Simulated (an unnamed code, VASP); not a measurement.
# AlNi3 in two plane-wave programs, part 2 of 2

Aim: how closely do two programs agree when they are given the same cell, functional and k mesh? The cell is taken from a series of runs on this material, whose earlier steps may have relaxed, scaled, displaced or heated it; both programs get it as it stands.

VASP 6.6.1 and the unnamed code.

So far, moment of the cell, from the last line of the log: step 4 (differences) 0.640.

## (5) the unnamed code: single point, PBE, pair 2

Level of this step: the unnamed code beside VASP: Kohn-Sham DFT, plane waves, PBE (unnamed code).

With cell and atoms fixed, the geometry can't cause a difference; cores, projectors, grids and the points listed under the comparison can. The cell compared in this pair holds 42.42 Å³, against 41.10 Å³ for the pair before.

The cell is taken from a series of runs on this material, whose earlier steps may have relaxed, scaled, displaced or heated it; both programs get it as it stands.

The input, input.yaml:

```yaml
crystal:
  lattice:
    - [3.4874658821, 0.0, 0.0]
    - [0.0, 3.4874658821, 0.0]
    - [0.0, 0.0, 3.4874658821]
  atoms:
    - { symbol: Ni, position: [0.5, 0.5, 0.0], spin: 1.0 }
    - { symbol: Ni, position: [0.5, 0.0, 0.5], spin: 1.0 }
    - { symbol: Ni, position: [0.0, 0.5, 0.5], spin: 1.0 }
    - { symbol: Al, position: [0.0, 0.0, 0.0] }
magnetization:
  spin_polarized: true
kpoints:
  mp_grid: { grid: [9, 9, 9] }
scf:
  occupations: { method: fermi_dirac, width: 0.05 }
hamiltonian:
  xc: pbe
  pseudopotentials: { kind: paw }
output:
  optics:
    e_range: [0, 20]
    de: 0.05
    sigma: 0.15
    drude_damping: 0.03
    nscf_kmesh: { grid: [10, 10, 10] }
    bands: { spectra_wanted_up_to: 20 }
```

Started as:

```bash
$ dft run input.yaml --threads 4 --pin off --max-ram 8192MiB --backend cpu --events-out ev --progress --plain --runs-dir out
```

Numbers of over 12 decimals in the logs are rounded to 6 here.

The program printed:

```text
[...]
Crystal: 4 atoms, lattice volume = 42.416 Å³
Basis set: ecut = 420 eV, 799 PW (Γ)
Bands: 36, of which v1, the nominal top of the filled ones, is band 29 counted from 1 (28 counted from 0)
Symmetry: 48 space group operations
[...]
k-points: 35 of 729
[...]
Starting moments: Σ|m| = 3 μB on 3 of 4 sites
[...]
k-point 0 ↑: bands = [... 25 lower, 17.0673, 17.0673, 17.0673, 17.9343, 17.9343, 17.9343, 23.9650, 23.9650, ... 3 higher]
  k-point 1 ↑: bands = [... 25 lower, 16.7081, 16.7988, 17.0674, 17.3545, 18.4953, 18.4953, 23.9432, 24.3862, ... 3 higher]
  k-point 2 ↑: bands = [... 25 lower, 16.5055, 16.5225, 16.6413, 17.0678, 19.5097, 19.5097, 23.8809, 24.6845, ... 3 higher]
  k-point 34 ↓: bands = [... 25 lower, 16.2012, 16.2012, 16.7220, 17.2345, 17.3261, 17.3261, 21.1642, 21.6604, ... 3 higher]
[key lines of the parts left out:]
SCF converged after 15 iterations
Magnetization: 0.6716 μB (28.8358 up, 28.1642 down)
Free energy (F): -18058.280912 eV
Fermi energy:    17.109452 eV
```

Wall time 1.8 min (4 threads of Intel Xeon at 2.50GHz (Skylake/Cascade Lake), shared host); peak memory 1.6 GiB.

For the moment of the cell, from the last line of the log, step 4 gave 0.640; this run, with cell volume +3.2 %, gives 0.672 (+5 %).

## (6) VASP: single point, PBE, pair 2

The same cell, functional, mesh and smearing now go to VASP, with its own data sets.

The input, INCAR:

```
SYSTEM = AlNi3
PREC = Accurate
ENCUT = 520
EDIFF = 1E-06
NELM = 200
ISMEAR = -1
SIGMA = 0.05
LREAL = .FALSE.
ALGO = Normal
GGA = PE
NBANDS = 25
ISPIN = 2
MAGMOM = 0.25 0.25 0.25 -0.01
LASPH = .TRUE.
LMAXMIX = 4
LORBIT = 11
LWAVE = .FALSE.
LCHARG = .FALSE.
ISIF = 2
GGA_COMPAT = .FALSE.
KPAR = 2
```

The input, POSCAR:

```
AlNi3
1.0
    3.4874658821      0.0000000000      0.0000000000
    0.0000000000      3.4874658821      0.0000000000
    0.0000000000      0.0000000000      3.4874658821
Ni Al
3 1
Direct
    0.5000000000      0.5000000000      0.0000000000
    0.5000000000      0.0000000000      0.5000000000
    0.0000000000      0.5000000000      0.5000000000
    0.0000000000      0.0000000000      0.0000000000
```

The input, KPOINTS:

```
Automatic mesh
0
Gamma
9 9 9
0 0 0
```

Potentials, in the order of the species: Ni and Al (PBE family, release 64).

Started as:

```bash
$ mpirun -np 2 vasp_std
```

The program printed:

```text
[... set-up lines as in an earlier step ...]
 entering main loop
       N       E                     dE             d eps       ncg     rms          rms(c)
DAV:   1     0.190114615904E+03    0.19011E+03   -0.14095E+04  3580   0.171E+03
DAV:   2    -0.159510289560E+02   -0.20607E+03   -0.19261E+03  3500   0.315E+02
DAV:   3    -0.259412876622E+02   -0.99903E+01   -0.95063E+01  4045   0.922E+01
DAV:   4    -0.261023527584E+02   -0.16107E+00   -0.16090E+00  4216   0.107E+01
[...]
DAV:  17    -0.217817474355E+02    0.21196E-04   -0.41312E-05  4149   0.143E-01    0.116E-02
DAV:  18    -0.217817492194E+02   -0.17839E-05   -0.11237E-05  4006   0.479E-02    0.787E-03
DAV:  19    -0.217817493405E+02   -0.12107E-06   -0.30437E-06  2939   0.347E-02
   1 F= -.21781749E+02 E0= -.21762077E+02  d E =-.393454E-01  mag=     0.0012
```

Parts of OUTCAR (step 6):

```text
  Total        3.7028255      3.7028255      3.7028255     -0.0000000      0.0000000     -0.0000000
  in kB      139.8665685    139.8665685    139.8665685     -0.0000000      0.0000000     -0.0000000
  external PRESSURE =     139.8665685 kB  Pullay stress =       0.0000000 kB

 POSITION                                       TOTAL-FORCE (eV/Angst)
 -----------------------------------------------------------------------------------
      1.74373      1.74373      0.00000         0.000000      0.000000      0.000000
      1.74373      0.00000      1.74373         0.000000      0.000000      0.000000
      0.00000      1.74373      1.74373         0.000000      0.000000      0.000000
      0.00000      0.00000      0.00000         0.000000      0.000000      0.000000
 -----------------------------------------------------------------------------------
    total drift:                                0.000000      0.000000      0.000000

  FREE ENERGIE OF THE ION-ELECTRON SYSTEM (eV)
  ---------------------------------------------------
  free  energy   TOTEN  =       -21.7817493405 eV

  energy  without entropy=      -21.7424039612  energy(sigma->0) =      -21.76207665

 magnetization (x)
# of ion       s       p       d       tot
------------------------------------------
    1        0.000   0.000  -0.000  -0.000
    2        0.000   0.000  -0.000  -0.000
    3        0.000   0.000  -0.000  -0.000
    4       -0.000   0.000   0.000   0.000
--------------------------------------------------
tot          0.000   0.000  -0.001  -0.001

[... 1 part as in an earlier step ...]

[... 2 further parts left out ...]
[key lines of the parts left out:]
E-fermi :  10.3362
```

The run ends at a pressure of 13.99 GPa.

## (7) Comparison

What differs besides the data sets and the points named for the pairs above, as far as they apply: the data sets hold 57 valence electrons in the unnamed code (on its default PAW (the set named soft_2) files) and 33 in VASP. Total energies have different zeros and are not compared.

The two programs side by side:

```
          quantity  unnamed  VASP  difference
 total moment (μB)    0.67  0.00       +0.67
moment on Ni1 (μB)    0.25  0.00       +0.25
moment on Ni2 (μB)    0.25  0.00       +0.25
moment on Ni3 (μB)    0.25  0.00       +0.25
```

The two runs ended with unlike total or site moments, perhaps in different magnetic states; the other differences may follow from that, so they don't measure the programs' precision.

## (8) the unnamed code: single point, PBE, pair 3

With cell and atoms fixed, the geometry can't cause a difference; cores, projectors, grids and the points listed under the comparison can. The cell compared in this pair holds 43.73 Å³, against 42.42 Å³ for the pair before.

The cell is taken from a series of runs on this material, whose earlier steps may have relaxed, scaled, displaced or heated it; both programs get it as it stands.

input.yaml, as its differences from that of step 5:

```diff
@@ -2,5 +2,5 @@
   lattice:
-    - [3.4874658821, 0.0, 0.0]
-    - [0.0, 3.4874658821, 0.0]
-    - [0.0, 0.0, 3.4874658821]
+    - [3.5230547267, 0.0, 0.0]
+    - [0.0, 3.5230547267, 0.0]
+    - [0.0, 0.0, 3.5230547267]
   atoms:
@@ -13,3 +13,3 @@
 kpoints:
-  mp_grid: { grid: [9, 9, 9] }
+  mp_grid: { grid: [8, 8, 8] }
 scf:
```

Started as:

```bash
$ dft run input.yaml --threads 4 --pin off --max-ram 8192MiB --backend cpu --events-out ev --progress --plain --runs-dir out
```

The program printed:

```text
[...]
Crystal: 4 atoms, lattice volume = 43.728 Å³
Basis set: ecut = 420 eV, 847 PW (Γ)
Bands: 36, of which v1, the nominal top of the filled ones, is band 29 counted from 1 (28 counted from 0)
Symmetry: 48 space group operations
[...]
k-points: 35 of 512
[...]
Starting moments: Σ|m| = 3 μB on 3 of 4 sites
[...]
k-point 0 ↑: bands = [... 25 lower, 16.4101, 16.4101, 16.4101, 17.2989, 17.2989, 17.2989, 23.1580, 23.1580, ... 3 higher]
  k-point 1 ↑: bands = [... 25 lower, 16.0165, 16.1450, 16.4103, 16.6016, 17.9438, 17.9438, 23.1388, 23.5981, ... 3 higher]
  k-point 2 ↑: bands = [... 25 lower, 15.7858, 15.8570, 15.9805, 16.4107, 19.1006, 19.1006, 23.0843, 23.8700, ... 3 higher]
  k-point 34 ↓: bands = [... 25 lower, 15.5549, 15.5549, 16.1541, 16.5998, 16.5998, 16.5998, 20.1549, 20.8091, ... 3 higher]
[key lines of the parts left out:]
SCF converged after 15 iterations
Magnetization: 0.7028 μB (28.8514 up, 28.1486 down)
Free energy (F): -18058.365775 eV
Fermi energy:    16.472192 eV
```

The job ended after 1.9 min (4 threads of Intel Xeon at 2.50GHz (Skylake/Cascade Lake), shared host; peak memory 1.6 GiB).

For the moment of the cell, from the last line of the log, step 4 gave 0.640; this run, with cell volume +6.4 % and other k-mesh, gives 0.703 (+10 %).

## (9) VASP: single point, PBE, pair 3

The same cell, functional, mesh and smearing now go to VASP, with its own data sets.

INCAR, as its differences from that of step 6:

```diff
@@ -12,3 +12,3 @@
 ISPIN = 2
-MAGMOM = 0.25 0.25 0.25 -0.01
+MAGMOM = 0.26 0.26 0.26 -0.02
 LASPH = .TRUE.
```

The input, POSCAR:

```
AlNi3
1.0
    3.5230547267      0.0000000000      0.0000000000
    0.0000000000      3.5230547267      0.0000000000
    0.0000000000      0.0000000000      3.5230547267
Ni Al
3 1
Direct
    0.5000000000      0.5000000000      0.0000000000
    0.5000000000      0.0000000000      0.5000000000
    0.0000000000      0.5000000000      0.5000000000
    0.0000000000      0.0000000000      0.0000000000
```

The input, KPOINTS:

```
Automatic mesh
0
Gamma
8 8 8
0 0 0
```

Started as:

```bash
$ mpirun -np 2 vasp_std
```

The program printed:

```text
[... set-up lines as in an earlier step ...]
 entering main loop
       N       E                     dE             d eps       ncg     rms          rms(c)
DAV:   1     0.187877855150E+03    0.18788E+03   -0.14053E+04  3548   0.169E+03
DAV:   2    -0.166588569933E+02   -0.20454E+03   -0.19183E+03  3508   0.313E+02
DAV:   3    -0.259928046908E+02   -0.93339E+01   -0.88827E+01  4131   0.900E+01
DAV:   4    -0.261405390316E+02   -0.14773E+00   -0.14758E+00  4209   0.101E+01
[...]
DAV:  13    -0.218719533937E+02   -0.20962E-03   -0.94477E-04  4394   0.351E-01    0.344E-02
DAV:  14    -0.218719851666E+02   -0.31773E-04   -0.99677E-05  4023   0.161E-01    0.171E-02
DAV:  15    -0.218719842173E+02    0.94924E-06   -0.62677E-06  3646   0.263E-02
   1 F= -.21871984E+02 E0= -.21856916E+02  d E =-.301366E-01  mag=     0.6686
```

OUTCAR, selected parts (step 9):

```text
  Total        1.9635180      1.9635180      1.9635180     -0.0000000     -0.0000000      0.0000000
  in kB       71.9427958     71.9427958     71.9427958     -0.0000000     -0.0000000      0.0000000
  external PRESSURE =      71.9427958 kB  Pullay stress =       0.0000000 kB

 POSITION                                       TOTAL-FORCE (eV/Angst)
 -----------------------------------------------------------------------------------
      1.76153      1.76153      0.00000         0.000000      0.000000      0.000000
      1.76153      0.00000      1.76153         0.000000      0.000000      0.000000
      0.00000      1.76153      1.76153         0.000000      0.000000      0.000000
      0.00000      0.00000      0.00000         0.000000      0.000000      0.000000
 -----------------------------------------------------------------------------------
    total drift:                                0.000000      0.000000      0.000000

  FREE ENERGIE OF THE ION-ELECTRON SYSTEM (eV)
  ---------------------------------------------------
  free  energy   TOTEN  =       -21.8719842173 eV

  energy  without entropy=      -21.8418476661  energy(sigma->0) =      -21.85691594

 magnetization (x)
# of ion       s       p       d       tot
------------------------------------------
    1       -0.003  -0.009   0.246   0.235
    2       -0.003  -0.009   0.246   0.235
    3       -0.003  -0.009   0.246   0.235
    4       -0.001  -0.007   0.000  -0.008
--------------------------------------------------
tot         -0.009  -0.033   0.739   0.698

[... 1 part as in an earlier step ...]

[... 2 further parts left out ...]
[key lines of the parts left out:]
E-fermi :   9.9300
```

The magnetic state follows from one typed start and may not be the lowest.

## (10) Differences

What differs besides the data sets and the points named for the pairs above, as far as they apply: the data sets hold 57 valence electrons in the unnamed code (on its default PAW (the set named soft_2) files) and 33 in VASP. Total energies have different zeros and are not compared.

Compared:

```
          quantity  unnamed  VASP  difference
 total moment (μB)    0.70  0.67       +0.03
moment on Ni1 (μB)    0.26  0.23       +0.03
moment on Ni2 (μB)    0.26  0.23       +0.03
moment on Ni3 (μB)    0.26  0.23       +0.03
```

## (11) Outcome

- difference in total moment (single point, PBE, pair 1): 0.64 μB
- difference in total moment (single point, PBE, pair 2): 0.67 μB
- difference in total moment (single point, PBE, pair 3): 0.034 μB

What this shows: The difference in total moment is 0.64 μB (single point, PBE, pair 1). The data sets hold unlike numbers of valence electrons (57 in the unnamed code and 33 in VASP), so part of the differences may come from the potentials. The single point, PBE, pair 1 pair compares unlike magnetic states, so its differences don't measure the programs. The runs of the single point, PBE, pair 1 pair ended with unlike moments, so it says little about numerical agreement. What causes the difference of the single point, PBE, pair 1 pair stays open here. The single point, PBE, pair 2 pair compares unlike magnetic states, so its differences don't measure the programs. The runs of the single point, PBE, pair 2 pair ended with unlike moments, so it says little about numerical agreement. 3 further pairs of this series are not shown here. How closely two codes agree says nothing of how well the functional describes the real material.

[Lines on the potential files, build, host, timing and source positions are cut from VASP's logs without a mark.]

[Logs are printed without paths, hosts, clocks, repeated set-up lines and the standing remarks that a program may print on its own settings, such as how far it seeks lower states.]

[Hosts, paths, dates, database ids (printed as entryN), source tags and the programs' standing remarks are cut or masked in the printed files.]

[VASP runs that did not converge can be left out without a line of their own.]
